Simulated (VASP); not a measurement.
# PbO in VASP: single point with PBEsol

Aim: the single point of PbO with PBEsol.

Everything below comes from runs of VASP 6.6.1. Logs are shortened: lines on timing, memory, paths and dates and some standing lists are left out, and cuts for length are marked.

## (1) The cell of the first run

The cell holds a slab with vacuum, 4 atoms: a = 3.990 Å, b = 3.990 Å, c = 17.405 Å, α = 90.00°, β = 90.00°, γ = 90.00°.

## (2) Single point, PBEsol

INCAR

```
ALGO     = Normal         # electronic algorithm
EDIFF    = 1E-6           # SCF threshold, eV
ENCUT    = 520            # plane-wave cutoff, eV
GGA      = PS             # functional
ISIF     = 2              # what is computed and relaxed
ISMEAR   = -1             # smearing method
LASPH    = True           # aspherical terms in the spheres
LCHARG   = False          # write CHGCAR
LREAL    = False          # projectors in reciprocal space
LWAVE    = False          # write WAVECAR
NBANDS   = 28             # bands
NELM     = 100            # most SCF steps
PREC     = Accurate       # precision mode
SIGMA    = 0.02           # smearing width, eV
```

KPOINTS

```
k-points
0
Gamma
  8 8 1
```

POSCAR

```
PbO
1.0
    3.9900000000      0.0000000000      0.0000000000
    0.0000000000      3.9900000000      0.0000000000
    0.0000000000      0.0000000000     17.4048000000
Pb O
2 2
Direct
    0.0000000000      0.5000000000      0.5681230145
    0.5000000000      0.0000000000      0.4318769855
    0.5000000000      0.5000000000      0.5000000000
    0.0000000000      0.0000000000      0.5000000000
```

Potentials or basis: VASP PAW PBE potentials, release 64 (Pb_d, O).

Launch:

```bash
$ cat potpaw_PBE.64/Pb_d/POTCAR potpaw_PBE.64/O/POTCAR > POTCAR
$ mpirun -np 1 vasp_std > vasp.out
```

OUTCAR:

```text
EDIFF = 1E-6
   ENCUT = 520
   GGA = PS
   ISIF = 2
   ISMEAR = -1
   LASPH = True
   LREAL = False
   NELM = 100
   PREC = Accurate

 ion  position               nearest neighbor table
   1  0.000  0.500  0.568-   3 2.32   4 2.32   4 2.32   3 2.32   2 3.69   2 3.69   2 3.69   2 3.69

   2  0.500  0.000  0.432-   3 2.32   4 2.32   3 2.32   4 2.32   1 3.69   1 3.69   1 3.69   1 3.69

   3  0.500  0.500  0.500-   1 2.32   2 2.32   2 2.32   1 2.32
   4  0.000  0.000  0.500-   1 2.32   2 2.32   1 2.32   2 2.32

  LATTYP: Found a simple tetragonal cell.
 ALAT       =     3.9900000000
 C/A-ratio  =     4.3621052632

  Lattice vectors:

 A1 = (   3.9900000000,   0.0000000000,   0.0000000000)
 A2 = (   0.0000000000,   3.9900000000,   0.0000000000)
 A3 = (   0.0000000000,   0.0000000000,  17.4048000000)

Analysis of symmetry for initial positions (statically):
=====================================================================
 Subroutine PRICEL returns:
 Original cell was already a primitive cell.

 Routine SETGRP: Setting up the symmetry group for a
 simple tetragonal supercell.

 Subroutine GETGRP returns: Found 16 space group operations
 (whereof  8 operations were pure point group operations)
 out of a pool of 16 trial point group operations.

The static configuration has the point symmetry D_2d.
 The point group associated with its full space group is D_4h.

Analysis of symmetry for dynamics (positions and initial velocities):
=====================================================================
 Subroutine PRICEL returns:
 Original cell was already a primitive cell.

 Routine SETGRP: Setting up the symmetry group for a
 simple tetragonal supercell.

 Subroutine GETGRP returns: Found 16 space group operations
 (whereof  8 operations were pure point group operations)
 out of a pool of 16 trial point group operations.

The dynamic configuration has the point symmetry D_2d.
 The point group associated with its full space group is D_4h.

 Subroutine INISYM returns: Found 16 space group operations
 (whereof  8 operations are pure point group operations),
 and found     1 'primitive' translations

----------------------------------------------------------------------------------------

                                     Primitive cell

  volume of cell :     277.0862

  direct lattice vectors                    reciprocal lattice vectors
     3.990000000  0.000000000  0.000000000     0.250626566  0.000000000  0.000000000
     0.000000000  3.990000000  0.000000000     0.000000000  0.250626566  0.000000000
     0.000000000  0.000000000 17.404800000     0.000000000  0.000000000  0.057455415

  length of vectors
     3.990000000  3.990000000 17.404800000     0.250626566  0.250626566  0.057455415

  position of ions in fractional coordinates (direct lattice)
     0.000000000  0.500000000  0.568123015
     0.500000000  0.000000000  0.431876985
     0.500000000  0.500000000  0.500000000
     0.000000000  0.000000000  0.500000000

  ion indices of the primitive-cell ions
   primitive index   ion index
                 1           1
                 2           2
                 3           3
                 4           4

----------------------------------------------------------------------------------------

 KPOINTS: k-points

Automatic generation of k-mesh.
 Grid dimensions read from file:
 generate k-points for:    8    8    1

 Generating k-lattice:

  Cartesian coordinates                     Fractional coordinates (reciprocal lattice)
     0.031328321  0.000000000  0.000000000     0.125000000  0.000000000  0.000000000
     0.000000000  0.031328321  0.000000000     0.000000000  0.125000000  0.000000000
     0.000000000  0.000000000  0.057455415     0.000000000  0.000000000  1.000000000

  Length of vectors
     0.031328321  0.031328321  0.057455415

  Shift w.r.t. Gamma in fractional coordinates (k-lattice)
     0.000000000  0.000000000  0.000000000

 Subroutine IBZKPT returns following result:
 ===========================================

 Found     15 irreducible k-points:

 Following reciprocal coordinates:
            Coordinates               Weight
  0.000000  0.000000  0.000000      1.000000
  0.125000  0.000000  0.000000      4.000000
  0.250000  0.000000  0.000000      4.000000
  0.375000  0.000000  0.000000      4.000000
  0.500000  0.000000  0.000000      2.000000
  0.125000  0.125000  0.000000      4.000000
  0.250000  0.125000  0.000000      8.000000
  0.375000  0.125000  0.000000      8.000000
  0.500000  0.125000  0.000000      4.000000
  0.250000  0.250000  0.000000      4.000000
  0.375000  0.250000  0.000000      8.000000
  0.500000  0.250000  0.000000      4.000000
  0.375000  0.375000  0.000000      4.000000
  0.500000  0.375000  0.000000      4.000000
  0.500000  0.500000  0.000000      1.000000
   k-points           NKPTS =     15   k-points in BZ     NKDIM =     15   number of bands    NBANDS=     28
   number of dos      NEDOS =    301   number of ions     NIONS =      4
   total plane-waves  NPLWV = 126000
   dimension x,y,z NGX =    30 NGY =   30 NGZ =  140
   dimension x,y,z NGXF=    60 NGYF=   60 NGZF=  280
   ions per type =               2   2
   NGX,Y,Z   is equivalent  to a cutoff of  12.50, 12.50, 13.37 a.u.
   NGXF,Y,Z  is equivalent  to a cutoff of  25.00, 25.00, 26.74 a.u.
 SYSTEM =  unknown system
   PREC   = accura    normal or accurate (medium, high low for compatibility)
   ISTART =      0    job   : 0-new  1-cont  2-samecut
   ICHARG =      2    charge: 1-file 2-atom 10-const
   ISPIN  =      1    spin polarized calculation?
   LNONCOLLINEAR =      F non collinear calculations
   LSORBIT =      F    spin-orbit coupling
   LASPH  =      T    aspherical Exc in radial PAW
   ENCUT  =  520.0 eV  38.22 Ry    6.18 a.u.   7.42  7.42 32.36*2*pi/ulx,y,z
   NELM   =    100;   NELMIN=  2; NELMDL= -5     # of ELM steps
   EDIFF  = 0.1E-05   stopping-criterion for ELM
   LREAL  =      F    real-space projection
   EDIFFG = 0.1E-04   stopping-criterion for IOM
   NSW    =      0    number of steps for IOM
   IBRION =     -1    ionic relax: 0-MD 1-quasi-New 2-CG
   NFREE  =      0    steps in history (QN), initial steepest desc. (CG)
   ISIF   =      2    stress and relaxation
   ISYM   =      2    0-nonsym 1-usesym 2-fastsym
   POTIM  = 0.5000    time-step for ionic-motion
   TEBEG  =    0.0;   TEEND  =   0.0 temperature during run
   PSTRESS=    0.0 pullay stress
   NELECT =      40.0000    total number of electrons
   NUPDOWN=      -1.0000    fix difference up-down
   EMIN   =  10.00;   EMAX   =-10.00  energy-range for DOS
   EFERMI =   0.00;   METHOD = LEGACY
   ISMEAR =    -1;   SIGMA  =   0.02  broadening in eV -4-tet -1-fermi 0-gaus
   EFERMI_NEDOS =   21; number of points for ismear=-14 and -15
   IALGO  =     38    algorithm
   IMIX   =      4    mixing-type and parameters
     AMIX     =   0.40;   BMIX     =  1.00
     AMIX_MAG =   1.60;   BMIX_MAG =  1.00
  volume/ion in A,a.u.               =      69.27       467.47
  Fermi-wavevector in a.u.,A,eV,Ry     =   0.858796  1.622889 10.034707  0.737530
  Thomas-Fermi vector in A             =   1.976054
   LORBIT       =      0    0 simple, 1 ext, 2 COOP (PROOUT), +10 PAW based schemes
   GGA     = PS    functional components
   LHFCALC =     F    Hartree Fock is set to
   AEXX    =    0.0000 exact exchange contribution
   IVDW    =     0    specifies the selected vdW correction
   LEPSILON=     F    determine dielectric tensor
   LRPA    =     F    only Hartree local field effects (RPA)
 non-spin polarized calculation
  energy-cutoff  :      520.00
  volume of cell :      277.09
 maximum number of plane-waves:      7519
 NGX is ok and might be reduce to    30
   NGX = 15   NGY = 15   NGZ = 65

 number of electron      39.9999994 magnetization

 Free energy of the ion-electron system (eV)
  ---------------------------------------------------
  ext. energy  EPLUGINS =         0.00000000
  ---------------------------------------------------
  free energy    TOTEN  =       -22.71869601 eV

  energy without entropy =      -22.71869601  energy(sigma->0) =      -22.71869601

 E-fermi :  -1.5732     XC(G=0):  -3.5638

 val. band max:       -2.0067830153   @ k =   0.0000   0.0000   0.0000
 cond. band min:       0.5320932593   @ k =   0.0000   0.0000   0.0000
 fundamental gap:      2.5388762746
 Fermi energy:        -1.5732427631

 k-point     1 :       0.0000    0.0000    0.0000
  band No.  band energies     occupation
      1     -19.7811      2.00000
      2     -19.2450      2.00000
      3     -17.4102      2.00000
      4     -17.4102      2.00000
      5     -17.3748      2.00000
      6     -17.3506      2.00000
[... 20 lines left out ...]
     27       4.0912      0.00000
     28       5.4789      0.00000

 k-point     2 :       0.1250    0.0000    0.0000
  band No.  band energies     occupation
      1     -19.7496      2.00000
      2     -19.2572      2.00000
      3     -17.4081      2.00000
      4     -17.4023      2.00000
      5     -17.3646      2.00000
      6     -17.3398      2.00000
[... 20 lines left out ...]
     27       4.3573      0.00000
     28       4.5665      0.00000

 k-point     3 :       0.2500    0.0000    0.0000
  band No.  band energies     occupation
      1     -19.6669      2.00000
      2     -19.2959      2.00000
      3     -17.4020      2.00000
      4     -17.3816      2.00000
      5     -17.3344      2.00000
      6     -17.3193      2.00000
[... 20 lines left out ...]
     27       4.2224      0.00000
     28       4.8501      0.00000

 k-point     4 :       0.3750    0.0000    0.0000
  band No.  band energies     occupation
      1     -19.5602      2.00000
      2     -19.3630      2.00000
      3     -17.3915      2.00000
      4     -17.3560      2.00000
      5     -17.3504      2.00000
      6     -17.3203      2.00000
[... 299 lines left out ...]
     27       5.2447      0.00000
     28       5.5005      0.00000

 k-point    14 :       0.5000    0.3750    0.0000
  band No.  band energies     occupation
      1     -19.4211      2.00000
      2     -19.4211      2.00000
      3     -17.3233      2.00000
      4     -17.3233      2.00000
      5     -17.2671      2.00000
      6     -17.2671      2.00000
[... 20 lines left out ...]
     27       5.1208      0.00000
     28       5.1208      0.00000

 k-point    15 :       0.5000    0.5000    0.0000
  band No.  band energies     occupation
      1     -19.4170      2.00000
      2     -19.4170      2.00000
      3     -17.3224      2.00000
      4     -17.3224      2.00000
      5     -17.2468      2.00000
      6     -17.2468      2.00000
[... 20 lines left out ...]
     27       4.7553      0.00000
     28       4.7553      0.00000

------------------------ aborting loop because EDIFF is reached ----------------------------------------

  FORCE on cell =-STRESS in cart. coord.  units (eV):
  Direction    XX          YY          ZZ          XY          YZ          ZX
  --------------------------------------------------------------------------------------
  -------------------------------------------------------------------------------------
  Total       -0.1664493     -0.1664493      0.0969424      0.0000000      0.0000000      0.0000000
  in kB       -0.9624490     -0.9624490      0.5605436      0.0000000      0.0000000      0.0000000
  external PRESSURE =      -0.4547848 kB  Pullay stress =       0.0000000 kB

 VOLUME and BASIS-vectors are now :
 -----------------------------------------------------------------------------
  energy-cutoff  :      520.00
  volume of cell :      277.09
      direct lattice vectors                 reciprocal lattice vectors
     3.990000000  0.000000000  0.000000000     0.250626566  0.000000000  0.000000000
     0.000000000  3.990000000  0.000000000     0.000000000  0.250626566  0.000000000
     0.000000000  0.000000000 17.404800000     0.000000000  0.000000000  0.057455415

 POSITION                                       TOTAL-FORCE (eV/Angst)
 -----------------------------------------------------------------------------------
      0.00000      1.99500      9.88807         0.000000      0.000000      0.073978
      1.99500      0.00000      7.51673         0.000000      0.000000     -0.073978
      1.99500      1.99500      8.70240         0.000000      0.000000      0.000000
      0.00000      0.00000      8.70240         0.000000     -0.000000      0.000000
 -----------------------------------------------------------------------------------
    total drift:                                0.000000      0.000000      0.000000

  FREE ENERGIE OF THE ION-ELECTRON SYSTEM (eV)
  ---------------------------------------------------
  free  energy   TOTEN  =       -22.7186960101 eV

  energy  without entropy=      -22.7186960101  energy(sigma->0) =      -22.71869601
```

Wall time 78 s (1 thread of Intel Xeon 6975P-C (Granite Rapids), shared host); peak memory 0.39 GiB.

Results:

```yaml
Free_energy: -22.7187 eV
Largest_force: 0.074 eV/Å
Band_gap_on_the_k_mesh: 2.54 eV
```

Forces in eV/Å, atoms in the order of the input:
```
Pb   0.000  0.000  0.074
Pb   0.000  0.000 -0.074
O    0.000  0.000  0.000
O    0.000  0.000  0.000
```

Caveat: the PAW data sets were made with another functional, which shifts forces and pressure a little; spin-orbit coupling is left out, which moves the levels of the heavy elements.
